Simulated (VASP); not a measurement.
# SrAgSF (P4/nmm) in VASP: a series of runs

SrAgSF is run at these levels: PBEsol+D3(BJ); tasks: single point.

Everything below comes from runs of VASP 6.6.1. Logs are shortened: lines on timing, memory, paths and dates and some standing lists are left out, and cuts for length are marked.

## 1. The cell of the first run

Symmetry: P4/nmm, No. 129, tetragonal system. The conventional cell has a = 4.109 Å, b = 4.109 Å, c = 9.130 Å, α = 90.00°, β = 90.00°, γ = 90.00°. Within 3.3 Å of Sr (site symmetry 4mm) lie 4 F at 2.50 Å and 4 S at 3.22 Å. Ag (site symmetry -4m2) has 4 S at 2.70 Å and 4 Ag at 2.91 Å within 3.6 Å. Within 3.6 Å of S (site symmetry 4mm) lie 4 Ag at 2.70 Å and 4 Sr at 3.22 Å and 4 F at 3.48 Å. Within 3.3 Å of F (site symmetry -4m2) lie 4 Sr at 2.50 Å and 4 F at 2.91 Å.

## 2. Single point, PBEsol+D3(BJ)

Input file INCAR:

```
SYSTEM = SrAgSF
ALGO = Normal ; EDIFF = 1E-6
ENCUT = 520 ; GGA = PS
ISIF = 2 ; ISMEAR = 0
IVDW = 12 ; LASPH = .TRUE.
LCHARG = .FALSE. ; LREAL = .FALSE.
LWAVE = .FALSE. ; NBANDS = 44
NELM = 100 ; PREC = Accurate
SIGMA = 0.01
```

Input file KPOINTS:

```
k-points
0
G
  4 4 2
  0 0 0
```

Input file POSCAR:

```
SrAgSF
1.0
    4.1086300000      0.0000000000      0.0000000000
    0.0000000000      4.1086300000      0.0000000000
    0.0000000000      0.0000000000      9.1301000000
Sr Ag S F
2 2 2 2
Direct
    0.0000000000      0.5000000000      0.8439400000
    0.5000000000      0.0000000000      0.1560500000
    0.5000000000      0.5000000000      0.5000000000
    0.0000000000      0.0000000000      0.5000000000
    0.0000000000      0.5000000000      0.3082900000
    0.5000000000      0.0000000000      0.6917100000
    0.5000000000      0.5000000000      0.0000000000
    0.0000000000      0.0000000000      0.0000000000
```

Potentials or basis: VASP PAW PBE potentials, release 64 (Sr_sv, Ag, S, F).

Run with:

```console
$ cat potpaw_PBE.64/Sr_sv/POTCAR potpaw_PBE.64/Ag/POTCAR potpaw_PBE.64/S/POTCAR potpaw_PBE.64/F/POTCAR > POTCAR
$ mpirun -np 1 vasp_std > vasp.out
```

OUTCAR:

```text
SYSTEM = SrAgSF
   EDIFF = 1E-6
   ENCUT = 520
   GGA = PS
   ISIF = 2
   ISMEAR = 0
   IVDW = 12
   LASPH = .TRUE.
   LREAL = .FALSE.
   NELM = 100
   PREC = Accurate
 IVDW          = 12

 ion  position               nearest neighbor table
   1  0.000  0.500  0.844-   7 2.50   8 2.50   8 2.50   7 2.50   6 3.22   6 3.22   6 3.22   6 3.22
                             3 3.75   4 3.75   4 3.75   3 3.75   2 4.07   2 4.07   2 4.07   2 4.07
   2  0.500  0.000  0.156-   7 2.50   8 2.50   7 2.50   8 2.50   5 3.22   5 3.22   5 3.22   5 3.22
                             4 3.75   3 3.75   4 3.75   3 3.75   1 4.07   1 4.07   1 4.07   1 4.07
   3  0.500  0.500  0.500-   5 2.70   6 2.70   6 2.70   5 2.70   4 2.91   4 2.91   4 2.91   4 2.91
                             1 3.75   1 3.75   2 3.75   2 3.75
   4  0.000  0.000  0.500-   5 2.70   6 2.70   5 2.70   6 2.70   3 2.91   3 2.91   3 2.91   3 2.91
                             1 3.75   1 3.75   2 3.75   2 3.75
   5  0.000  0.500  0.308-   3 2.70   4 2.70   4 2.70   3 2.70   2 3.22   2 3.22   2 3.22   2 3.22

   6  0.500  0.000  0.692-   3 2.70   4 2.70   3 2.70   4 2.70   1 3.22   1 3.22   1 3.22   1 3.22

   7  0.500  0.500  0.000-   2 2.50   2 2.50   1 2.50   1 2.50
   8  0.000  0.000  0.000-   2 2.50   2 2.50   1 2.50   1 2.50

  LATTYP: Found a simple tetragonal cell.
 ALAT       =     4.1086300000
 C/A-ratio  =     2.2221762485

  Lattice vectors:

 A1 = (   4.1086300000,   0.0000000000,   0.0000000000)
 A2 = (   0.0000000000,   4.1086300000,   0.0000000000)
 A3 = (   0.0000000000,   0.0000000000,   9.1301000000)

Analysis of symmetry for initial positions (statically):
=====================================================================
 Subroutine PRICEL returns:
 Original cell was already a primitive cell.

 Routine SETGRP: Setting up the symmetry group for a
 simple tetragonal supercell.

 Subroutine GETGRP returns: Found  8 space group operations
 (whereof  4 operations were pure point group operations)
 out of a pool of 16 trial point group operations.

The static configuration has the point symmetry C_2v.
 The point group associated with its full space group is C_4v.

Analysis of symmetry for dynamics (positions and initial velocities):
=====================================================================
 Subroutine PRICEL returns:
 Original cell was already a primitive cell.

 Routine SETGRP: Setting up the symmetry group for a
 simple tetragonal supercell.

 Subroutine GETGRP returns: Found  8 space group operations
 (whereof  4 operations were pure point group operations)
 out of a pool of 16 trial point group operations.

The dynamic configuration has the point symmetry C_2v.
 The point group associated with its full space group is C_4v.

 Subroutine INISYM returns: Found  8 space group operations
 (whereof  4 operations are pure point group operations),
 and found     1 'primitive' translations

----------------------------------------------------------------------------------------

                                     Primitive cell

  volume of cell :     154.1238

  direct lattice vectors                    reciprocal lattice vectors
     4.108630000  0.000000000  0.000000000     0.243390132  0.000000000  0.000000000
     0.000000000  4.108630000  0.000000000     0.000000000  0.243390132  0.000000000
     0.000000000  0.000000000  9.130100000     0.000000000  0.000000000  0.109527826

  length of vectors
     4.108630000  4.108630000  9.130100000     0.243390132  0.243390132  0.109527826

  position of ions in fractional coordinates (direct lattice)
     0.000000000  0.500000000  0.843940000
     0.500000000  0.000000000  0.156050000
     0.500000000  0.500000000  0.500000000
     0.000000000  0.000000000  0.500000000
     0.000000000  0.500000000  0.308290000
     0.500000000  0.000000000  0.691710000
     0.500000000  0.500000000  0.000000000
     0.000000000  0.000000000  0.000000000

  ion indices of the primitive-cell ions
   primitive index   ion index
                 1           1
                 2           2
                 3           3
                 4           4
                 5           5
                 6           6
                 7           7
                 8           8

----------------------------------------------------------------------------------------

 KPOINTS: k-points

Automatic generation of k-mesh.
 Grid dimensions read from file:
 generate k-points for:    4    4    2

 Generating k-lattice:

  Cartesian coordinates                     Fractional coordinates (reciprocal lattice)
     0.060847533  0.000000000  0.000000000     0.250000000  0.000000000  0.000000000
     0.000000000  0.060847533  0.000000000     0.000000000  0.250000000  0.000000000
     0.000000000  0.000000000  0.054763913     0.000000000  0.000000000  0.500000000

  Length of vectors
     0.060847533  0.060847533  0.054763913

  Shift w.r.t. Gamma in fractional coordinates (k-lattice)
     0.000000000  0.000000000  0.000000000

 Subroutine IBZKPT returns following result:
 ===========================================

 Found     12 irreducible k-points:

 Following reciprocal coordinates:
            Coordinates               Weight
  0.000000  0.000000  0.000000      1.000000
  0.250000  0.000000  0.000000      4.000000
  0.500000  0.000000  0.000000      2.000000
  0.250000  0.250000  0.000000      4.000000
  0.500000  0.250000  0.000000      4.000000
  0.500000  0.500000  0.000000      1.000000
  0.000000  0.000000  0.500000      1.000000
  0.250000  0.000000  0.500000      4.000000
  0.500000  0.000000  0.500000      2.000000
  0.250000  0.250000  0.500000      4.000000
  0.500000  0.250000  0.500000      4.000000
  0.500000  0.500000  0.500000      1.000000
   k-points           NKPTS =     12   k-points in BZ     NKDIM =     12   number of bands    NBANDS=     44
   number of dos      NEDOS =    301   number of ions     NIONS =      8
   total plane-waves  NPLWV =  71680
   dimension x,y,z NGX =    32 NGY =   32 NGZ =   70
   dimension x,y,z NGXF=    64 NGYF=   64 NGZF=  140
   ions per type =               2   2   2   2
   NGX,Y,Z   is equivalent  to a cutoff of  12.95, 12.95, 12.75 a.u.
   NGXF,Y,Z  is equivalent  to a cutoff of  25.90, 25.90, 25.49 a.u.
 SYSTEM =  SrAgSF
   PREC   = accura    normal or accurate (medium, high low for compatibility)
   ISTART =      0    job   : 0-new  1-cont  2-samecut
   ICHARG =      2    charge: 1-file 2-atom 10-const
   ISPIN  =      1    spin polarized calculation?
   LNONCOLLINEAR =      F non collinear calculations
   LSORBIT =      F    spin-orbit coupling
   LASPH  =      T    aspherical Exc in radial PAW
   ENCUT  =  520.0 eV  38.22 Ry    6.18 a.u.   7.64  7.64 16.98*2*pi/ulx,y,z
   NELM   =    100;   NELMIN=  2; NELMDL= -5     # of ELM steps
   EDIFF  = 0.1E-05   stopping-criterion for ELM
   LREAL  =      F    real-space projection
   EDIFFG = 0.1E-04   stopping-criterion for IOM
   NSW    =      0    number of steps for IOM
   IBRION =     -1    ionic relax: 0-MD 1-quasi-New 2-CG
   NFREE  =      0    steps in history (QN), initial steepest desc. (CG)
   ISIF   =      2    stress and relaxation
   ISYM   =      2    0-nonsym 1-usesym 2-fastsym
   POTIM  = 0.5000    time-step for ionic-motion
   TEBEG  =    0.0;   TEEND  =   0.0 temperature during run
   PSTRESS=    0.0 pullay stress
   NELECT =      68.0000    total number of electrons
   NUPDOWN=      -1.0000    fix difference up-down
   EMIN   =  10.00;   EMAX   =-10.00  energy-range for DOS
   EFERMI =   0.00;   METHOD = LEGACY
   ISMEAR =     0;   SIGMA  =   0.01  broadening in eV -4-tet -1-fermi 0-gaus
   EFERMI_NEDOS =   21; number of points for ismear=-14 and -15
   IALGO  =     38    algorithm
   IMIX   =      4    mixing-type and parameters
     AMIX     =   0.40;   BMIX     =  1.00
     AMIX_MAG =   1.60;   BMIX_MAG =  1.00
  volume/ion in A,a.u.               =      19.27       130.01
  Fermi-wavevector in a.u.,A,eV,Ry     =   1.246296  2.355158 21.133306  1.553254
  Thomas-Fermi vector in A             =   2.380480
   LORBIT       =      0    0 simple, 1 ext, 2 COOP (PROOUT), +10 PAW based schemes
   GGA     = PS    functional components
   LHFCALC =     F    Hartree Fock is set to
   AEXX    =    0.0000 exact exchange contribution
   IVDW    =    12    specifies the selected vdW correction
   LEPSILON=     F    determine dielectric tensor
   LRPA    =     F    only Hartree local field effects (RPA)
 non-spin polarized calculation
 Gauss-broadening in eV      SIGMA  =   0.01
  energy-cutoff  :      520.00
  volume of cell :      154.12
 maximum number of plane-waves:      4174
 NGX is ok and might be reduce to    32
   NGX = 15   NGY = 15   NGZ = 33

 number of electron      68.0000012 magnetization

 Free energy of the ion-electron system (eV)
  ---------------------------------------------------
  ext. energy  EPLUGINS =         0.00000000
  ---------------------------------------------------
  free energy    TOTEN  =       -39.36628782 eV

  energy without entropy =      -39.36628782  energy(sigma->0) =      -39.36628782

 E-fermi :   3.8488     XC(G=0): -10.2204

 val. band max:        3.7469513219   @ k =   0.0000   0.0000   0.0000
 cond. band min:       4.8537158817   @ k =   0.0000   0.0000   0.0000
 fundamental gap:      1.1067645598
 Fermi energy:         3.8488435936

 k-point     1 :       0.0000    0.0000    0.0000
  band No.  band energies     occupation
      1     -30.3723      2.00000
      2     -30.3312      2.00000
      3     -19.3881      2.00000
      4     -18.9916      2.00000
      5     -12.4132      2.00000
      6     -12.4132      2.00000
[... 36 lines left out ...]
     43       9.9656      0.00000
     44      10.0416      0.00000

 k-point     2 :       0.2500    0.0000    0.0000
  band No.  band energies     occupation
      1     -30.3591      2.00000
      2     -30.3300      2.00000
      3     -19.3586      2.00000
      4     -19.0806      2.00000
      5     -12.4591      2.00000
      6     -12.4317      2.00000
[... 36 lines left out ...]
     43       9.8825      0.00000
     44      10.2228      0.00000

 k-point     3 :       0.5000    0.0000    0.0000
  band No.  band energies     occupation
      1     -30.3374      2.00000
      2     -30.3373      2.00000
      3     -19.2495      2.00000
      4     -19.2495      2.00000
      5     -12.4349      2.00000
      6     -12.4348      2.00000
[... 36 lines left out ...]
     43      10.2641      0.00000
     44      10.2641      0.00000

 k-point     4 :       0.2500    0.2500    0.0000
  band No.  band energies     occupation
      1     -30.3478      2.00000
      2     -30.3272      2.00000
      3     -19.3440      2.00000
      4     -19.1489      2.00000
      5     -12.5294      2.00000
      6     -12.4483      2.00000
[... 318 lines left out ...]
     43       9.8052      0.00000
     44      10.3108      0.00000

 k-point    11 :       0.5000    0.2500    0.5000
  band No.  band energies     occupation
      1     -30.3304      2.00000
      2     -30.3303      2.00000
      3     -19.2735      2.00000
      4     -19.2735      2.00000
      5     -12.4751      2.00000
      6     -12.4751      2.00000
[... 36 lines left out ...]
     43      10.6279      0.00000
     44      10.6521      0.00000

 k-point    12 :       0.5000    0.5000    0.5000
  band No.  band energies     occupation
      1     -30.3234      2.00000
      2     -30.3232      2.00000
      3     -19.2975      2.00000
      4     -19.2975      2.00000
      5     -12.4824      2.00000
      6     -12.4824      2.00000
[... 36 lines left out ...]
     43      11.1714      0.00000
     44      11.1792      0.00000

------------------------ aborting loop because EDIFF is reached ----------------------------------------

 Edisp (eV)   -2.26160

 E8    (eV) :    -1.5219

  FORCE on cell =-STRESS in cart. coord.  units (eV):
  Direction    XX          YY          ZZ          XY          YZ          ZX
  --------------------------------------------------------------------------------------
  -------------------------------------------------------------------------------------
  Total      -5.96490    -5.96490    -5.78463     0.00000     0.00000     0.00000
  in kB     -62.00745   -62.00745   -60.13348     0.00000     0.00000     0.00000
  external pressure =      -61.38 kB  Pullay stress =        0.00 kB

 VOLUME and BASIS-vectors are now :
 -----------------------------------------------------------------------------
  energy-cutoff  :      520.00
  volume of cell :      154.12
      direct lattice vectors                 reciprocal lattice vectors
     4.108630000  0.000000000  0.000000000     0.243390132  0.000000000  0.000000000
     0.000000000  4.108630000  0.000000000     0.000000000  0.243390132  0.000000000
     0.000000000  0.000000000  9.130100000     0.000000000  0.000000000  0.109527826

 POSITION                                       TOTAL-FORCE (eV/Angst)
 -----------------------------------------------------------------------------------
      0.00000      2.05431      7.70526         0.000000      0.000000      0.041372
      2.05431      0.00000      1.42475         0.000000      0.000000     -0.041041
      2.05431      2.05431      4.56505         0.000000      0.000000     -0.000059
      0.00000      0.00000      4.56505         0.000000      0.000000     -0.000059
      0.00000      2.05431      2.81472         0.000000      0.000000      0.237938
      2.05431      0.00000      6.31538         0.000000      0.000000     -0.237873
      2.05431      2.05431      0.00000         0.000000      0.000000     -0.000139
      0.00000      0.00000      0.00000         0.000000      0.000000     -0.000139
 -----------------------------------------------------------------------------------
    total drift:                                0.000000      0.000000     -0.000025

  FREE ENERGIE OF THE ION-ELECTRON SYSTEM (eV)
  ---------------------------------------------------
  free  energy   TOTEN  =       -41.6278841037 eV

  energy  without entropy=      -41.6278841037  energy(sigma->0) =      -41.62788410
```

Wall time 70 s (1 thread of Intel Xeon 8481C, shared host); peak memory 0.31 GiB.

What came out:

- Free energy: -41.6279 eV
- Pressure: -6.1 GPa
- Largest force: 0.238 eV/Å
- Band gap on the k mesh: 1.11 eV
- Dispersion energy per atom: -0.283 eV

Forces on the atoms (eV/Å):
```
Sr   0.000  0.000  0.041
Sr   0.000  0.000 -0.041
Ag   0.000  0.000  0.000
Ag   0.000  0.000  0.000
S    0.000  0.000  0.238
S    0.000  0.000 -0.238
F    0.000  0.000  0.000
F    0.000  0.000  0.000
```

Stress tensor (GPa, compression positive):
```
-6.20  0.00  0.00
 0.00 -6.20  0.00
 0.00  0.00 -6.01
```

Levels at points of the mesh, in eV from the valence-band top:
| k point | band 30 | band 31 | band 32 | band 33 | band 34 | band 35 | band 36 | band 37 | band 38 | band 39 |
| --- | --- | --- | --- | --- | --- | --- | --- | --- | --- | --- |
| (0.00, 0.00, 0.00) | -1.32 | -1.32 | -0.91 | 0.00 | 0.00 | 1.11 | 3.38 | 3.57 | 4.16 | 5.75 |
| (0.50, 0.00, 0.00) | -3.03 | -0.81 | -0.81 | -0.50 | -0.50 | 2.66 | 2.66 | 4.35 | 4.35 | 5.83 |
| (0.50, 0.50, 0.00) | -2.27 | -1.96 | -1.96 | -1.19 | -1.19 | 3.33 | 3.33 | 4.51 | 4.51 | 6.34 |
| (0.00, 0.00, 0.50) | -1.30 | -1.30 | -1.16 | -0.02 | -0.02 | 1.60 | 3.09 | 3.45 | 4.20 | 5.22 |
| (0.50, 0.00, 0.50) | -3.04 | -0.73 | -0.73 | -0.49 | -0.49 | 2.66 | 2.66 | 4.35 | 4.35 | 5.80 |
| (0.50, 0.50, 0.50) | -2.27 | -1.92 | -1.92 | -1.19 | -1.19 | 3.47 | 3.47 | 4.53 | 4.53 | 5.82 |

Caveat: the cell stands under tension; the PAW data sets were made with another functional, which shifts forces and pressure a little. A k mesh can miss the band edges.

## 3. Single point, PBEsol+D3(BJ)

Input file INCAR:

```
ALGO     = Normal         # electronic algorithm
EDIFF    = 1E-6           # SCF threshold, eV
ENCUT    = 520            # plane-wave cutoff, eV
GGA      = PS             # functional
ISIF     = 2              # what is computed and relaxed
ISMEAR   = 0              # smearing method
IVDW     = 12             # dispersion correction
LASPH    = True           # aspherical terms in the spheres
LCHARG   = False          # write CHGCAR
LREAL    = False          # projectors in reciprocal space
LWAVE    = False          # write WAVECAR
NBANDS   = 44             # bands
NELM     = 80             # most SCF steps
PREC     = Accurate       # precision mode
SIGMA    = 0.01           # smearing width, eV
```

Input file KPOINTS:

```
k-points
0
Gamma
  4 4 2
```

POSCAR is that of step 2.

Potentials or basis: VASP PAW PBE potentials, release 64 (Sr_sv, Ag, S, F).

Run with:

```console
$ cat potpaw_PBE.64/Sr_sv/POTCAR potpaw_PBE.64/Ag/POTCAR potpaw_PBE.64/S/POTCAR potpaw_PBE.64/F/POTCAR > POTCAR
$ mpirun -np 1 vasp_std > vasp.out
```

It took 66 s on 1 thread of Intel Xeon 8481C, shared host; peak memory 0.31 GiB.

It converged, with:

```yaml
Free_energy: -41.6279 eV
Pressure: -6.1 GPa
Largest_force: 0.238 eV/Å
Band_gap_on_the_k_mesh: 1.11 eV
Dispersion_energy_per_atom: -0.283 eV
```

Forces on the atoms (eV/Å):
```
Sr   0.000  0.000  0.041
Sr   0.000  0.000 -0.041
Ag   0.000  0.000  0.000
Ag   0.000  0.000  0.000
S    0.000  0.000  0.238
S    0.000  0.000 -0.238
F    0.000  0.000  0.000
F    0.000  0.000  0.000
```

Stress tensor (GPa, compression positive):
```
-6.20  0.00  0.00
 0.00 -6.20  0.00
 0.00  0.00 -6.01
```

Levels at points of the mesh, in eV from the valence-band top:
| k point | band 32 | band 33 | band 34 | band 35 | band 36 | band 37 |
| --- | --- | --- | --- | --- | --- | --- |
| (0.00, 0.00, 0.00) | -0.91 | 0.00 | 0.00 | 1.11 | 3.38 | 3.57 |
| (0.50, 0.00, 0.00) | -0.81 | -0.50 | -0.50 | 2.66 | 2.66 | 4.35 |
| (0.50, 0.50, 0.00) | -1.96 | -1.19 | -1.19 | 3.33 | 3.33 | 4.51 |
| (0.00, 0.00, 0.50) | -1.16 | -0.02 | -0.02 | 1.60 | 3.09 | 3.45 |
| (0.50, 0.00, 0.50) | -0.73 | -0.49 | -0.49 | 2.66 | 2.66 | 4.35 |
| (0.50, 0.50, 0.50) | -1.92 | -1.19 | -1.19 | 3.47 | 3.47 | 4.53 |

Caveat: the cell stands under tension; the PAW data sets were made with another functional, which shifts forces and pressure a little. A k mesh can miss the band edges.
